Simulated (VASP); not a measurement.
# EuCd (Pm-3m) in VASP: a series of runs

The runs below take EuCd through single point, with LDA.

Program: VASP 6.6.1. These are calculated values, not measurements. Logs are shortened: lines on timing, memory, paths and dates and some standing lists are left out, and cuts for length are marked.

### Step 1. The cell of the first run

It takes space group Pm-3m (No. 221, cubic). The conventional cell has a = 3.917 Å, b = 3.917 Å, c = 3.917 Å, α = 90.00°, β = 90.00°, γ = 90.00°. Within 4.5 Å of Eu (site symmetry m-3m) lie 8 Cd at 3.39 Å and 6 Eu at 3.92 Å. Cd (site symmetry m-3m) has 8 Eu at 3.39 Å and 6 Cd at 3.92 Å within 4.5 Å.

### Step 2. Single point, LDA, collinear spin, ferromagnetic start

INCAR

```
SYSTEM = EuCd
PREC = Accurate ; ENCUT = 520
EDIFF = 1E-7 ; ISMEAR = -1
SIGMA = 0.1 ; LREAL = .False.
LASPH = .True. ; NELM = 150
ALGO = Normal ; ISIF = 2
LWAVE = .False. ; LCHARG = .False.
ISPIN = 2 ; MAGMOM = 4.9 0
LORBIT = 11 ; LMAXMIX = 6
GGA = CA ; NBANDS = 26
```

KPOINTS

```
Automatic mesh
0
Gamma
  8 8 8
  0 0 0
```

POSCAR

```
EuCd
1.0
    3.9168540000      0.0000000000      0.0000000000
    0.0000000000      3.9168540000      0.0000000000
    0.0000000000      0.0000000000      3.9168540000
Eu Cd
1 1
Direct
    0.5000000000      0.5000000000      0.5000000000
    0.0000000000      0.0000000000      0.0000000000
```

Potentials or basis: VASP PAW PBE potentials, release 64 (Eu, Cd).

Run with:

```
cat potpaw_PBE.64/Eu/POTCAR potpaw_PBE.64/Cd/POTCAR > POTCAR
mpirun -np 1 vasp_std > vasp.out
```

OUTCAR:

```text
SYSTEM = EuCd
   PREC = Accurate
   ENCUT = 520
   EDIFF = 1E-7
   ISMEAR = -1
   LREAL = .False.
   LASPH = .True.
   NELM = 150
   ISIF = 2
   ISPIN = 2
   LORBIT = 11
   GGA = CA

 ion  position               nearest neighbor table
   1  0.500  0.500  0.500-   2 3.39   2 3.39   2 3.39   2 3.39   2 3.39   2 3.39   2 3.39   2 3.39

   2  0.000  0.000  0.000-   1 3.39   1 3.39   1 3.39   1 3.39   1 3.39   1 3.39   1 3.39   1 3.39

  LATTYP: Found a simple cubic cell.
 ALAT       =     3.9168540000

  Lattice vectors:

 A1 = (   3.9168540000,   0.0000000000,   0.0000000000)
 A2 = (   0.0000000000,   3.9168540000,   0.0000000000)
 A3 = (   0.0000000000,   0.0000000000,   3.9168540000)

Analysis of symmetry for initial positions (statically):
=====================================================================
 Subroutine PRICEL returns:
 Original cell was already a primitive cell.

 Routine SETGRP: Setting up the symmetry group for a
 simple cubic supercell.

 Subroutine GETGRP returns: Found 48 space group operations
 (whereof 48 operations were pure point group operations)
 out of a pool of 48 trial point group operations.

The static configuration has the point symmetry O_h .

Analysis of symmetry for dynamics (positions and initial velocities):
=====================================================================
 Subroutine PRICEL returns:
 Original cell was already a primitive cell.

 Routine SETGRP: Setting up the symmetry group for a
 simple cubic supercell.

 Subroutine GETGRP returns: Found 48 space group operations
 (whereof 48 operations were pure point group operations)
 out of a pool of 48 trial point group operations.

The dynamic configuration has the point symmetry O_h .

Analysis of structural, dynamic, and magnetic symmetry:
=====================================================================
 Subroutine PRICEL returns:
 Original cell was already a primitive cell.

 Routine SETGRP: Setting up the symmetry group for a
 simple cubic supercell.

 Subroutine GETGRP returns: Found 48 space group operations
 (whereof 48 operations were pure point group operations)
 out of a pool of 48 trial point group operations.

The overall configuration has the point symmetry O_h .

 Subroutine INISYM returns: Found 48 space group operations
 (whereof 48 operations are pure point group operations),
 and found     1 'primitive' translations

[... 109 lines left out ...]
   ISMEAR =    -1;   SIGMA  =   0.10  broadening in eV -4-tet -1-fermi 0-gaus
   EFERMI_NEDOS =   21; number of points for ismear=-14 and -15
   IALGO  =     38    algorithm
   IMIX   =      4    mixing-type and parameters
     AMIX     =   0.40;   BMIX     =  1.00
     AMIX_MAG =   1.60;   BMIX_MAG =  1.00
  volume/ion in A,a.u.               =      30.05       202.76
  Fermi-wavevector in a.u.,A,eV,Ry     =   1.284114  2.426623 22.435296  1.648948
  Thomas-Fermi vector in A             =   2.416327
   LORBIT       =     11    0 simple, 1 ext, 2 COOP (PROOUT), +10 PAW based schemes
   GGA     = CA    functional components
   LHFCALC =     F    Hartree Fock is set to
   AEXX    =    0.0000 exact exchange contribution
   IVDW    =     0    specifies the selected vdW correction
   LEPSILON=     F    determine dielectric tensor
   LRPA    =     F    only Hartree local field effects (RPA)
 spin polarized calculation
  energy-cutoff  :      520.00
  volume of cell :       60.09
 maximum number of plane-waves:      1647
 NGX is ok and might be reduce to    30
   NGX = 15   NGY = 15   NGZ = 15

 number of electron      29.0000007 magnetization       7.0386850

 Free energy of the ion-electron system (eV)
  ---------------------------------------------------
  ext. energy  EPLUGINS =         0.00000000
  ---------------------------------------------------
  free energy    TOTEN  =       -13.68121524 eV

  energy without entropy =      -13.58229506  energy(sigma->0) =      -13.63175515

 E-fermi :   2.1210     XC(G=0): -10.1816

 val. band max:        2.1106464835   @ k =   0.5000   0.5000   0.1250
 cond. band min:       2.1247952402   @ k =   0.5000   0.2500   0.2500
 fundamental gap:      0.0141487567
 Fermi energy:         2.1209572075

 spin component 1

 k-point     1 :       0.0000    0.0000    0.0000
  band No.  band energies     occupation
      1     -39.1624      1.00000
      2     -17.9614      1.00000
      3     -17.9614      1.00000
      4     -17.9614      1.00000
      5      -6.5096      1.00000
      6      -6.5096      1.00000
[... 685 lines left out ...]
     25       8.5654      0.00000
     26      10.2344      0.00000

 [... further k-points ...]

 spin component 2

 k-point     1 :       0.0000    0.0000    0.0000
  band No.  band energies     occupation
      1     -36.3749      1.00000
      2     -15.8638      1.00000
      3     -15.8638      1.00000
      4     -15.8638      1.00000
      5      -6.4919      1.00000
      6      -6.4919      1.00000
[... 685 lines left out ...]
     25       9.4748      0.00000
     26      10.9494      0.00000

 [... further k-points ...]
[... 5 lines left out ...]
  --------------------------------------------------------------------------------------
  -------------------------------------------------------------------------------------
  Total       -1.5214607     -1.5214607     -1.5214607      0.0000000     -0.0000000      0.0000000
  in kB      -40.5657194    -40.5657194    -40.5657194      0.0000000     -0.0000000      0.0000000
  external PRESSURE =     -40.5657194 kB  Pullay stress =       0.0000000 kB

 VOLUME and BASIS-vectors are now :
 -----------------------------------------------------------------------------
  energy-cutoff  :      520.00
  volume of cell :       60.09
      direct lattice vectors                 reciprocal lattice vectors
     3.916854000  0.000000000  0.000000000     0.255306938  0.000000000  0.000000000
     0.000000000  3.916854000  0.000000000     0.000000000  0.255306938  0.000000000
     0.000000000  0.000000000  3.916854000     0.000000000  0.000000000  0.255306938

 POSITION                                       TOTAL-FORCE (eV/Angst)
 -----------------------------------------------------------------------------------
      1.95843      1.95843      1.95843         0.000000      0.000000      0.000000
      0.00000      0.00000      0.00000         0.000000      0.000000      0.000000
 -----------------------------------------------------------------------------------
    total drift:                                0.000000      0.000000      0.000000

  FREE ENERGIE OF THE ION-ELECTRON SYSTEM (eV)
  ---------------------------------------------------
  free  energy   TOTEN  =       -13.6812152439 eV

  energy  without entropy=      -13.5822950641  energy(sigma->0) =      -13.63175515

 total charge

# of ion       s       p       d       f       tot
--------------------------------------------------
    1        2.057   5.670   0.323   6.607  14.657
    2        0.626   0.280   9.446   0.000  10.352
--------------------------------------------------
tot          2.682   5.950   9.770   6.607  25.009

 magnetization (x)

# of ion       s       p       d       f       tot
--------------------------------------------------
    1       -0.002  -0.080   0.080   6.593   6.591
    2       -0.010   0.022   0.003   0.000   0.015
--------------------------------------------------
tot         -0.012  -0.058   0.083   6.593   6.606
```

Wall time 1.9 min (1 thread of Oxide Virtual Turin-like, shared host); peak memory 0.2 GiB.

Results:

```yaml
Free_energy: -13.6812 eV
Pressure: -4.1 GPa
Band_gap_on_the_k_mesh: zero (filled and empty bands overlap)
Net_moment: 7.04 μB per cell
Site_moments: Eu +6.59; Cd +0.01 μB
Valence_electrons_inside_the_program's_atomic_spheres: Eu 14.66; Cd 10.35
```

Levels at points of the mesh, in eV from the Fermi level:
Spin up:
```csv
k point,band 14,band 15,band 16,band 17,band 18,band 19,band 20,band 21,band 22,band 23
"(0.00, 0.00, 0.00)",-0.47,-0.47,-0.47,-0.42,0.40,0.40,4.24,4.24,4.24,4.33
"(0.50, 0.00, 0.00)",-0.44,-0.44,-0.42,-0.37,-0.37,0.67,1.48,1.48,4.25,5.30
"(0.50, 0.50, 0.00)",-0.47,-0.47,-0.38,-0.37,0.21,0.21,0.38,2.94,2.94,5.44
"(0.50, 0.50, 0.50)",-0.47,-0.47,-0.47,-0.39,-0.39,-0.39,0.31,4.94,4.94,4.94
```
Spin down:
```tsv
k point	band 7	band 8	band 9	band 10	band 11	band 12	band 13	band 14	band 15	band 16
(0.00, 0.00, 0.00)	-8.43	-8.43	-8.43	-6.02	1.04	1.04	3.33	3.33	3.33	3.80
(0.50, 0.00, 0.00)	-8.46	-8.42	-8.40	-3.44	-2.57	1.38	2.06	2.06	3.60	3.72
(0.50, 0.50, 0.00)	-8.51	-8.51	-8.27	-3.30	0.29	0.29	0.99	3.61	3.72	3.72
(0.50, 0.50, 0.50)	-8.50	-8.27	-8.27	-1.05	-1.05	-1.05	-0.77	3.74	3.74	3.74
```

Caveat: the PAW data sets were made with another functional, which shifts forces and pressure a little; spin-orbit coupling is left out, which moves the levels of the heavy elements; without U or exact exchange the f levels are misplaced, which can shift volumes.

### Step 3. Single point, LDA, collinear spin, ferromagnetic start

INCAR

```
PREC = Accurate
ENCUT = 520
EDIFF = 1E-7
ISMEAR = -1
SIGMA = 0.1
LREAL = False
LASPH = True
NELM = 150
ALGO = Normal
ISIF = 2
LWAVE = False
LCHARG = True
ISPIN = 2
MAGMOM = 4.9 0
LORBIT = 11
LMAXMIX = 6
GGA = CA
LELF = True
LVHAR = True
NBANDS = 26
```

KPOINTS

```
Automatic mesh
0
Gamma
  8 8 8
```

POSCAR is that of step 2.

Potentials or basis: VASP PAW PBE potentials, release 64 (Eu, Cd).

Run with:

```
cat potpaw_PBE.64/Eu/POTCAR potpaw_PBE.64/Cd/POTCAR > POTCAR
mpirun -np 1 vasp_std > vasp.out
```

Wall time 2.5 min (1 thread of Oxide Virtual Turin-like, shared host); peak memory 0.2 GiB.

It converged, with:

```
Free energy                                           : -13.6812 eV
Pressure                                              : -4.1 GPa
Band gap on the k mesh                                : zero (filled and empty bands overlap)
Net moment                                            : 7.04 μB per cell
Site moments                                          : Eu +6.59; Cd +0.01 μB
Valence electrons inside the program's atomic spheres : Eu 14.66; Cd 10.35
```

Levels at points of the mesh, in eV from the Fermi level:
Spin up:
```
           k point  band 15  band 16  band 17  band 18  band 19  band 20  band 21  band 22
(0.00, 0.00, 0.00)    -0.47    -0.47    -0.42     0.40     0.40     4.24     4.24     4.24
(0.50, 0.00, 0.00)    -0.44    -0.42    -0.37    -0.37     0.67     1.48     1.48     4.25
(0.50, 0.50, 0.00)    -0.47    -0.38    -0.37     0.21     0.21     0.38     2.94     2.94
(0.50, 0.50, 0.50)    -0.47    -0.47    -0.39    -0.39    -0.39     0.31     4.94     4.94
```
Spin down:
| k point | band 9 | band 10 | band 11 | band 12 | band 13 | band 14 |
| --- | --- | --- | --- | --- | --- | --- |
| (0.00, 0.00, 0.00) | -8.43 | -6.02 | 1.04 | 1.04 | 3.33 | 3.33 |
| (0.50, 0.00, 0.00) | -8.40 | -3.44 | -2.57 | 1.38 | 2.06 | 2.06 |
| (0.50, 0.50, 0.00) | -8.27 | -3.30 | 0.29 | 0.29 | 0.99 | 3.61 |
| (0.50, 0.50, 0.50) | -8.27 | -1.05 | -1.05 | -1.05 | -0.77 | 3.74 |

Caveat: the PAW data sets were made with another functional, which shifts forces and pressure a little; spin-orbit coupling is left out, which moves the levels of the heavy elements; without U or exact exchange the f levels are misplaced, which can shift volumes. The state reached can hang on the start; a lower one may exist.
